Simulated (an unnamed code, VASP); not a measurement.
# NiClO: VASP beside the unnamed code, part 2 of 3

Wanted: the spread between two codes on one cell, functional and k mesh. The cell is taken from a series of runs on this material, whose earlier steps may have relaxed, scaled, displaced or heated it; both programs get it as it stands.

VASP 6.6.1 and the unnamed code.

So far: The starting structure; the unnamed code: single point, PBE, DFT+U, pair 1.

The structure was built from a prototype and need not be the compound's stable phase.

## (3) VASP: single point, PBE, DFT+U, pair 1

Level of this step: PBE, DFT+U (Ni d 3 eV), spin-polarised from a ferromagnetic start; plane waves and PAW (Ni, Cl, O) (VASP).

The same cell, functional, mesh and smearing now go to VASP, with its own data sets.

Lines of VASP's logs that name or quote its potential files are left out.

File INCAR:

```
SYSTEM = NiClO
PREC = Accurate
ENCUT = 520
EDIFF = 1E-06
NELM = 200
ISMEAR = -1
SIGMA = 0.02
LREAL = .FALSE.
ALGO = Normal
GGA = PE
NBANDS = 34
ISPIN = 2
MAGMOM = 0.94 0.94 0.01 0.01 -0.01 -0.01
LDAU = .TRUE.
LDAUTYPE = 2
LDAUL = 2 -1 -1
LDAUU = 3 0 0
LDAUJ = 0 0 0
LDAUPRINT = 1
LASPH = .TRUE.
LMAXMIX = 4
LORBIT = 11
LWAVE = .FALSE.
LCHARG = .FALSE.
ISIF = 2
GGA_COMPAT = .FALSE.
KPAR = 2
```

File POSCAR:

```
NiClO
1.0
    3.0343100000      0.0000000000      0.0000000000
    0.0000000000      3.6777630000      0.0000000000
    0.0000000000      0.0000000000      7.5641560000
Ni Cl O
2 2 2
Direct
    0.0000000000      0.0000000000      0.1060403200
    0.5000000000      0.5000000000      0.8939596800
    0.0000000000      0.5000000000      0.6814219400
    0.5000000000      0.0000000000      0.3185780600
    0.5000000000      0.0000000000      0.9478179000
    0.0000000000      0.5000000000      0.0521821000
```

File KPOINTS:

```
Automatic mesh
0
Gamma
6 5 3
0 0 0
```

Potentials, in the order of the species: Ni, Cl and O (PBE family, release 64).

The run is started by

```
$ mpirun -np 2 vasp_std
```

Numbers of over 12 decimals in the logs are rounded to 6 here.

Log:

```text
[banner, memory and clock lines left out]
running    2 mpi-ranks, on    1 nodes
 distrk:  each k-point on    1 cores,    2 groups
 distr:  one band on    1 cores,    1 groups

 POSCAR found type information on POSCAR NiClO
 POSCAR found :  3 types and       6 ions
 LDA part: xc-table for (Slater+PW92), standard interpolation
 POSCAR, INCAR and KPOINTS ok, starting setup
 FFT: planning ... GRIDC
 FFT: planning ... GRID_SOFT
 FFT: planning ... GRID
 WAVECAR not read
 entering main loop
       N       E                     dE             d eps       ncg     rms          rms(c)
DAV:   1     0.452011843789E+03    0.45201E+03   -0.20881E+04  3264   0.151E+03
DAV:   2     0.279922383249E+02   -0.42402E+03   -0.38866E+03  3488   0.371E+02
DAV:   3    -0.288602773395E+02   -0.56853E+02   -0.55054E+02  3722   0.152E+02
DAV:   4    -0.305522322924E+02   -0.16920E+01   -0.16825E+01  4032   0.274E+01
DAV:   5    -0.305889450559E+02   -0.36713E-01   -0.36681E-01  4042   0.418E+00    0.309E+01
DAV:   6    -0.312999150781E+02   -0.71097E+00   -0.49226E+01  4474   0.130E+02    0.367E+01
DAV:   7    -0.245178642165E+02    0.67821E+01   -0.20886E+01  3950   0.976E+01    0.108E+01
DAV:   8    -0.250447925770E+02   -0.52693E+00   -0.37959E+00  4656   0.164E+01    0.618E+00
DAV:   9    -0.250831210442E+02   -0.38328E-01   -0.32805E-01  5264   0.744E+00    0.176E+00
DAV:  10    -0.250978987261E+02   -0.14778E-01   -0.87696E-02  3814   0.221E+00    0.788E-01
DAV:  11    -0.250986146711E+02   -0.71594E-03   -0.76560E-03  4872   0.127E+00    0.317E-01
DAV:  12    -0.250987871927E+02   -0.17252E-03   -0.17110E-03  4484   0.478E-01    0.168E-01
DAV:  13    -0.250989376369E+02   -0.15044E-03   -0.61340E-04  4322   0.257E-01    0.753E-02
DAV:  14    -0.250989538927E+02   -0.16256E-04   -0.11825E-04  4318   0.928E-02    0.403E-02
DAV:  15    -0.250989585566E+02   -0.46639E-05   -0.31247E-05  3860   0.402E-02    0.203E-02
DAV:  16    -0.250989599075E+02   -0.13509E-05   -0.66983E-06  3992   0.224E-02    0.678E-03
DAV:  17    -0.250989601010E+02   -0.19348E-06   -0.15374E-06  2608   0.105E-02
   1 F= -.25098960E+02 E0= -.25096851E+02  d E =-.421840E-02  mag=     1.9999
```

Hardware: 2 MPI ranks of Intel Xeon Platinum 8259CL at 2.50GHz (Skylake/Cascade Lake), shared host.

OUTCAR, selected parts (step 3):

```text
ion  position               nearest neighbor table
   1  0.000  0.000  0.106-   6 1.88   6 1.88   5 1.93   5 1.93   4 2.21   4 2.21   2 2.87   2 2.87
                             2 2.87   2 2.87
   2  0.500  0.500  0.894-   5 1.88   5 1.88   6 1.93   6 1.93   3 2.21   3 2.21   1 2.87   1 2.87
                             1 2.87   1 2.87
   3  0.000  0.500  0.681-   2 2.21   2 2.21
   4  0.500  0.000  0.319-   1 2.21   1 2.21
   5  0.500  0.000  0.948-   2 1.88   2 1.88   1 1.93   1 1.93
   6  0.000  0.500  0.052-   1 1.88   1 1.88   2 1.93   2 1.93

  LATTYP: Found a simple orthorhombic cell.
 ALAT       =     3.0343100000
 B/A-ratio  =     1.2120590843
 C/A-ratio  =     2.4928751512

 Subroutine GETGRP returns: Found  8 space group operations
 (whereof  4 operations were pure point group operations)

The static configuration has the point symmetry C_2v.
 The point group associated with its full space group is D_2h.

 Found     24 irreducible k-points:

   k-points           NKPTS =     24   k-points in BZ     NKDIM =     24   number of bands    NBANDS=     34

   dimension x,y,z NGX =    24 NGY =   28 NGZ =   56
   dimension x,y,z NGXF=    48 NGYF=   56 NGZF=  112

   ENCUT  =  520.0 eV  38.22 Ry    6.18 a.u.   5.64  6.84 14.06*2*pi/ulx,y,z

   NELECT =      46.0000    total number of electrons

 k-points in reciprocal lattice and weights: Automatic mesh
   0.00000000  0.00000000  0.00000000       0.011
   0.16666667  0.00000000  0.00000000       0.022
   0.33333333  0.00000000  0.00000000       0.022
   0.50000000  0.00000000  0.00000000       0.011
   0.00000000  0.20000000  0.00000000       0.022
   0.16666667  0.20000000  0.00000000       0.044
   0.33333333  0.20000000  0.00000000       0.044
   0.50000000  0.20000000  0.00000000       0.022
   0.00000000  0.40000000  0.00000000       0.022
[...]
0.33333333  0.40000000  0.33333333       0.089
   0.50000000  0.40000000  0.33333333       0.044

atom =   1  type =  1  l = 2

 onsite density matrix

spin component  1

  0.9765  0.0000  0.0000  0.0000  0.0000
  0.0000  0.9669  0.0000  0.0000  0.0000
  0.0000  0.0000  0.9426  0.0000 -0.0539
  0.0000  0.0000  0.0000  0.9117  0.0000
  0.0000  0.0000 -0.0539  0.0000  0.8565

spin component  2

  0.9761  0.0000  0.0000  0.0000  0.0000
  0.0000  0.9718  0.0000  0.0000  0.0000
  0.0000  0.0000  0.8349  0.0000 -0.2501
  0.0000  0.0000  0.0000  0.3923  0.0000
  0.0000  0.0000 -0.2501  0.0000  0.5094

 occupancies and eigenvectors

  o =  0.3738  v =  0.0000  0.0000  0.0000  0.0000  0.0000  0.0000  0.0000 -0.4768  0.0000 -0.8790      0.0000  0.0000  0.0000  0.0000  0.0000  0.0000  0.0000  0.0000  0.0000  0.0000
  o =  0.3923  v =  0.0000  0.0000  0.0000  0.0000  0.0000  0.0000  0.0000  0.0000  1.0000  0.0000      0.0000  0.0000  0.0000  0.0000  0.0000  0.0000  0.0000  0.0000  0.0000  0.0000
  o =  0.8306  v =  0.0000  0.0000 -0.4335  0.0000 -0.9011  0.0000  0.0000  0.0000  0.0000  0.0000      0.0000  0.0000  0.0000  0.0000  0.0000  0.0000  0.0000  0.0000  0.0000  0.0000
  o =  0.9117  v =  0.0000  0.0000  0.0000  1.0000  0.0000  0.0000  0.0000  0.0000  0.0000  0.0000      0.0000  0.0000  0.0000  0.0000  0.0000  0.0000  0.0000  0.0000  0.0000  0.0000
  o =  0.9669  v =  0.0000  1.0000  0.0000  0.0000  0.0000  0.0000  0.0000  0.0000  0.0000  0.0000      0.0000  0.0000  0.0000  0.0000  0.0000  0.0000  0.0000  0.0000  0.0000  0.0000
  o =  0.9685  v =  0.0000  0.0000 -0.9011  0.0000  0.4335  0.0000  0.0000  0.0000  0.0000  0.0000      0.0000  0.0000  0.0000  0.0000  0.0000  0.0000  0.0000  0.0000  0.0000  0.0000
  o =  0.9705  v =  0.0000  0.0000  0.0000  0.0000  0.0000  0.0000  0.0000 -0.8790  0.0000  0.4768      0.0000  0.0000  0.0000  0.0000  0.0000  0.0000  0.0000  0.0000  0.0000  0.0000
  o =  0.9718  v =  0.0000  0.0000  0.0000  0.0000  0.0000  0.0000  1.0000  0.0000  0.0000  0.0000      0.0000  0.0000  0.0000  0.0000  0.0000  0.0000  0.0000  0.0000  0.0000  0.0000
  o =  0.9761  v =  0.0000  0.0000  0.0000  0.0000  0.0000  1.0000  0.0000  0.0000  0.0000  0.0000      0.0000  0.0000  0.0000  0.0000  0.0000  0.0000  0.0000  0.0000  0.0000  0.0000
  o =  0.9765  v =  1.0000  0.0000  0.0000  0.0000  0.0000  0.0000  0.0000  0.0000  0.0000  0.0000      0.0000  0.0000  0.0000  0.0000  0.0000  0.0000  0.0000  0.0000  0.0000  0.0000

atom =   2  type =  1  l = 2

 onsite density matrix

[...]
o =  0.3923  v =  0.0000  0.0000  0.0000  0.0000  0.0000  0.0000  0.0000  0.0000  1.0000  0.0000      0.0000  0.0000  0.0000  0.0000  0.0000  0.0000  0.0000  0.0000  0.0000  0.0000
  o =  0.8306  v =  0.0000  0.0000 -0.4335  0.0000 -0.9011  0.0000  0.0000  0.0000  0.0000  0.0000      0.0000  0.0000  0.0000  0.0000  0.0000  0.0000  0.0000  0.0000  0.0000  0.0000
  o =  0.9117  v =  0.0000  0.0000  0.0000  1.0000  0.0000  0.0000  0.0000  0.0000  0.0000  0.0000      0.0000  0.0000  0.0000  0.0000  0.0000  0.0000  0.0000  0.0000  0.0000  0.0000
  o =  0.9669  v =  0.0000  1.0000  0.0000  0.0000  0.0000  0.0000  0.0000  0.0000  0.0000  0.0000      0.0000  0.0000  0.0000  0.0000  0.0000  0.0000  0.0000  0.0000  0.0000  0.0000
  o =  0.9685  v =  0.0000  0.0000 -0.9011  0.0000  0.4335  0.0000  0.0000  0.0000  0.0000  0.0000      0.0000  0.0000  0.0000  0.0000  0.0000  0.0000  0.0000  0.0000  0.0000  0.0000
  o =  0.9705  v =  0.0000  0.0000  0.0000  0.0000  0.0000  0.0000  0.0000 -0.8790  0.0000  0.4768      0.0000  0.0000  0.0000  0.0000  0.0000  0.0000  0.0000  0.0000  0.0000  0.0000
  o =  0.9718  v =  0.0000  0.0000  0.0000  0.0000  0.0000  0.0000  1.0000  0.0000  0.0000  0.0000      0.0000  0.0000  0.0000  0.0000  0.0000  0.0000  0.0000  0.0000  0.0000  0.0000
  o =  0.9761  v =  0.0000  0.0000  0.0000  0.0000  0.0000  1.0000  0.0000  0.0000  0.0000  0.0000      0.0000  0.0000  0.0000  0.0000  0.0000  0.0000  0.0000  0.0000  0.0000  0.0000
  o =  0.9765  v =  1.0000  0.0000  0.0000  0.0000  0.0000  0.0000  0.0000  0.0000  0.0000  0.0000      0.0000  0.0000  0.0000  0.0000  0.0000  0.0000  0.0000  0.0000  0.0000  0.0000

 average (electrostatic) potential at core
       1 -88.1610       2 -88.1610       3 -91.4279       4 -91.4279       5 -72.0448
       6 -72.0448

 E-fermi :   3.6756

 spin component 1
 k-point     1 :       0.0000    0.0000    0.0000
  band No.  band energies     occupation
    ...
     20       2.4479      1.00000
     21       2.7888      1.00000
     22       2.8861      1.00000
     23       2.9045      1.00000
     24       3.1649      1.00000
     25       4.0809      0.00000
     26       4.1706      0.00000
     27      10.0884      0.00000
     28      11.3709      0.00000
     29      12.7448      0.00000
    ...

 k-point     2 :       0.1667    0.0000    0.0000
  band No.  band energies     occupation
    ...
     21       2.7483      1.00000
     22       2.7924      1.00000
     23       2.8634      1.00000
     24       2.9209      1.00000
     25       3.5840      0.98980
     26       3.7286      0.06583
     27      10.8857      0.00000
     28      11.8416      0.00000
     29      13.5454      0.00000
     30      14.0425      0.00000
    ...

 k-point     3 :       0.3333    0.0000    0.0000
  band No.  band energies     occupation
    ...
     21       2.1466      1.00000
     22       2.2802      1.00000
     23       2.6641      1.00000
     24       2.9231      1.00000
     25       3.1806      1.00000
     26       3.8832      0.00003
     27      11.9916      0.00000
     28      12.2931      0.00000
     29      12.7721      0.00000
     30      13.1444      0.00000
    ...

 k-point     4 :       0.5000    0.0000    0.0000
  band No.  band energies     occupation
    ...
     22       2.1138      1.00000
     23       2.7576      1.00000
     24       2.7576      1.00000
     25       3.6064      0.96948
     26       3.6064      0.96948
     27      11.5052      0.00000
     28      11.5052      0.00000
     29      14.1881      0.00000
     30      14.1881      0.00000
     31      14.7773      0.00000
    ...

 k-point     5 :       0.0000    0.2000    0.0000
  band No.  band energies     occupation
    ...
     19       1.5350      1.00000
     20       2.2052      1.00000
     21       2.3943      1.00000
     22       2.4833      1.00000
     23       3.2717      1.00000
     24       4.1589      0.00000
     25       4.1902      0.00000
     26       4.2167      0.00000
     27      11.0319      0.00000
     28      12.3722      0.00000
    ...

 k-point     6 :       0.1667    0.2000    0.0000
  band No.  band energies     occupation
    ...
     20       1.8856      1.00000
     21       2.3132      1.00000
     22       2.4850      1.00000
     23       3.0146      1.00000
     24       3.4719      0.99996
     25       3.8814      0.00003
     26       4.1711      0.00000
     27      11.6349      0.00000
     28      12.8211      0.00000
     29      13.6597      0.00000
    ...

  Total        6.7914048      5.3011397      5.8260824      0.0000000      0.0000000      0.0000000
  in kB      128.9038938    100.6179963    110.5816434      0.0000000      0.0000000      0.0000000
  external PRESSURE =     113.3678445 kB  Pullay stress =       0.0000000 kB

  energy-cutoff  :      520.00
  volume of cell :       84.41
      direct lattice vectors                 reciprocal lattice vectors
     3.034310000  0.000000000  0.000000000     0.329564217  0.000000000  0.000000000
     0.000000000  3.677763000  0.000000000     0.000000000  0.271904416  0.000000000
     0.000000000  0.000000000  7.564156000     0.000000000  0.000000000  0.132202456

 POSITION                                       TOTAL-FORCE (eV/Angst)
 -----------------------------------------------------------------------------------
      0.00000      0.00000      0.80211         0.000000      0.000000      0.813142
      1.51716      1.83888      6.76205         0.000000      0.000000     -0.813142
      0.00000      1.83888      5.15438         0.000000      0.000000     -0.650759
      1.51716      0.00000      2.40977         0.000000      0.000000      0.650759
      1.51716      0.00000      7.16944         0.000000      0.000000     -0.725902
      0.00000      1.83888      0.39471         0.000000      0.000000      0.725902
 -----------------------------------------------------------------------------------
    total drift:                                0.000000      0.000000     -0.000000

  FREE ENERGIE OF THE ION-ELECTRON SYSTEM (eV)
  ---------------------------------------------------
  free  energy   TOTEN  =       -25.0989601010 eV

  energy  without entropy=      -25.0947417000  energy(sigma->0) =      -25.09685090

 total charge
# of ion       s       p       d       tot
------------------------------------------
    1        0.448   0.663   8.306   9.416
    2        0.448   0.663   8.306   9.416
    3        1.612   3.495   0.000   5.108
    4        1.612   3.495   0.000   5.108
    5        1.579   3.418   0.000   4.997
    6        1.579   3.418   0.000   4.997
--------------------------------------------------
tot          7.279  15.152  16.611  39.042

 magnetization (x)
# of ion       s       p       d       tot
------------------------------------------
    1        0.005   0.007   0.970   0.982
    2        0.005   0.007   0.970   0.982
    3        0.004   0.004   0.000   0.009
    4        0.004   0.004   0.000   0.009
    5        0.018  -0.035   0.000  -0.017
    6        0.018  -0.035   0.000  -0.017
--------------------------------------------------
tot          0.054  -0.047   1.941   1.948

[... 6 further parts left out ...]
```

The magnetic state follows from one typed start and may not be the lowest.

## (4) Comparison

Known differences besides the potentials themselves: VASP starts from the moments at which the unnamed code ended; U acts on the PAW sphere in VASP and on atomic orbitals in the unnamed code, so only states and trends compare; the data sets hold 62 valence electrons in the unnamed code (on its PAW soft_1 files) and 46 in VASP; the cutoff is 420 eV in the unnamed code and 520 eV in VASP; site moments are counted in spheres of each program's own size. Total energies have different zeros and are not compared.

Compared:

```csv
quantity,unnamed code,VASP,difference
total moment (μB),2.00,2.00,0.00
moment on Ni1 (μB),0.94,0.98,-0.04
moment on Ni2 (μB),0.94,0.98,-0.04
```

## (5) the unnamed code: single point, PBE, DFT+U, pair 2

With cell and atoms fixed, the geometry can't cause a difference; cores, projectors, grids and the points listed under the comparison can.

The cell is taken from a series of runs on this material, whose earlier steps may have relaxed, scaled, displaced or heated it; both programs get it as it stands.

File input.yaml:

```yaml
crystal:
  lattice:
    - [3.03431, 0.0, 0.0]
    - [0.0, 3.677763, 0.0]
    - [0.0, 0.0, 7.564156]
  atoms:
    - { symbol: Ni, position: [0.0, 0.0, 0.10604032], spin: 0.94 }
    - { symbol: Ni, position: [0.5, 0.5, 0.89395968], spin: 0.94 }
    - { symbol: Cl, position: [0.0, 0.5, 0.68142194] }
    - { symbol: Cl, position: [0.5, 0.0, 0.31857806] }
    - { symbol: O, position: [0.5, 0.0, 0.9478179] }
    - { symbol: O, position: [0.0, 0.5, 0.0521821] }
magnetization:
  spin_polarized: true
kpoints:
  mp_grid: { grid: [13, 11, 5] }
hamiltonian:
  xc: pbe
  hubbard:
    projectors: ortho-atomic
    sites: [{ species: Ni, l: d, u_eff: 3.0 }]
  pseudopotentials: { kind: paw, paw: { folder: soft_1 } }
scf:
  occupations: { method: fermi_dirac, width: 0.02 }
  max_iter: 120
  convergence: { dr2_threshold: 1.0e-08 }
basis:
  ecutwfc: 420.0
checkpoint:
  read: start
  write: ck
  compress: false
  write_wavefunctions: false
  write_every: 100000
```

The run is started by

```
$ dft run input.yaml --threads 2 --pin off --max-ram 5120MiB --backend cpu --events-out ev --progress --plain --runs-dir out
```

Log:

```text
[...]
Per-site moments (μB) at R_I (Å): [(0.946157, 0.776931), (0.946157, 0.776931), (0.0067341, 0.911836), (0.0067341, 0.911836), (-0.00785806, 0.776931), (-0.00785806, 0.776931)]
Free energy (F): -14969.250543 eV
[...]
Internal energy: -14969.247390 eV  (E = F + TS)
E sigma→0 (E₀):  -14969.248966 eV
Entropy (-TS):   -0.003153 eV (-0.525 meV/atom)
Fermi energy:    7.273728 eV
[...]
Occupation matrices written to <dir>
[key lines of the parts left out:]
SCF converged after 10 iterations
Magnetization: 2.0000 μB (32.0000 up, 30.0000 down)
```

The job ended after 28 s (2 threads of Arm Neoverse V1, shared host; peak memory 0.86 GiB).

## (6) VASP: single point, PBE, DFT+U, pair 2

The same cell, functional, mesh and smearing now go to VASP, with its own data sets.

Edit INCAR of step 3 so:

```diff
@@ -12,3 +12,3 @@
 ISPIN = 2
-MAGMOM = 0.94 0.94 0.01 0.01 -0.01 -0.01
+MAGMOM = 0.95 0.95 0.01 0.01 -0.01 -0.01
 LDAU = .TRUE.
```

POSCAR is that of step 3.

File KPOINTS:

```
Automatic mesh
0
Gamma
13 11 5
0 0 0
```

The run is started by

```
$ mpirun -np 2 vasp_std
```

Log:

```text
[... set-up lines as in an earlier step ...]
 entering main loop
       N       E                     dE             d eps       ncg     rms          rms(c)
DAV:   1     0.452260584834E+03    0.45226E+03   -0.20847E+04 17136   0.151E+03
DAV:   2     0.278948915175E+02   -0.42437E+03   -0.38804E+03 18496   0.372E+02
DAV:   3    -0.288731248253E+02   -0.56768E+02   -0.54949E+02 19314   0.152E+02
DAV:   4    -0.305540400445E+02   -0.16809E+01   -0.16721E+01 21406   0.272E+01
[...]
DAV:  15    -0.251045841791E+02   -0.70385E-05   -0.23919E-05 22438   0.465E-02    0.166E-02
DAV:  16    -0.251045860523E+02   -0.18731E-05   -0.52923E-06 21498   0.276E-02    0.503E-03
DAV:  17    -0.251045863724E+02   -0.32014E-06   -0.18355E-06 14772   0.110E-02
   1 F= -.25104586E+02 E0= -.25103007E+02  d E =-.315784E-02  mag=     2.0000
```

OUTCAR, selected parts (step 6):

```text
  Total        6.4478249      5.8772858      5.6462346      0.0000000      0.0000000      0.0000000
  in kB      122.3825945    111.5535067    107.1680529      0.0000000      0.0000000      0.0000000
  external PRESSURE =     113.7013847 kB  Pullay stress =       0.0000000 kB

 POSITION                                       TOTAL-FORCE (eV/Angst)
 -----------------------------------------------------------------------------------
      0.00000      0.00000      0.80211         0.000000      0.000000      0.739587
      1.51716      1.83888      6.76205         0.000000      0.000000     -0.739587
      0.00000      1.83888      5.15438         0.000000      0.000000     -0.633643
      1.51716      0.00000      2.40977         0.000000      0.000000      0.633643
      1.51716      0.00000      7.16944         0.000000      0.000000     -0.679826
      0.00000      1.83888      0.39471         0.000000      0.000000      0.679826
 -----------------------------------------------------------------------------------
    total drift:                                0.000000      0.000000     -0.000000

  FREE ENERGIE OF THE ION-ELECTRON SYSTEM (eV)
  ---------------------------------------------------
  free  energy   TOTEN  =       -25.1045863724 eV

  energy  without entropy=      -25.1014285297  energy(sigma->0) =      -25.10300745

 magnetization (x)
# of ion       s       p       d       tot
------------------------------------------
    1        0.005   0.008   0.975   0.988
    2        0.005   0.008   0.975   0.988
    3        0.004  -0.004   0.000   0.000
    4        0.004  -0.004   0.000   0.000
    5        0.018  -0.030   0.000  -0.012
    6        0.018  -0.030   0.000  -0.012
--------------------------------------------------
tot          0.054  -0.052   1.951   1.952

[... 1 part as in an earlier step ...]

[... 2 further parts left out ...]
[key lines of the parts left out:]
E-fermi :   3.7030
```

The run ends at a pressure of 11.37 GPa, with forces up to 0.74 eV/Å.

## (7) Side by side

What differs besides the data sets and the points named for the pairs above, as far as they apply: the data sets hold 62 valence electrons in the unnamed code (on its PAW soft_1 files) and 46 in VASP. Total energies have different zeros and are not compared.

The two programs side by side:

```csv
quantity,unnamed code,VASP,difference
total moment (μB),2.00,2.00,0.00
moment on Ni1 (μB),0.95,0.99,-0.04
moment on Ni2 (μB),0.95,0.99,-0.04
```

(Continued in part 3 of 3.)

[Lines on the potential files, build, host, timing and source positions are cut from VASP's logs without a mark.]

[Logs are printed without paths, hosts, clocks, repeated set-up lines and the standing remarks that a program may print on its own settings, such as how far it seeks lower states.]

[Hosts, paths, dates, database ids (printed as entryN), source tags and the programs' standing remarks are cut or masked in the printed files.]

[VASP runs that did not converge can be left out without a line of their own.]
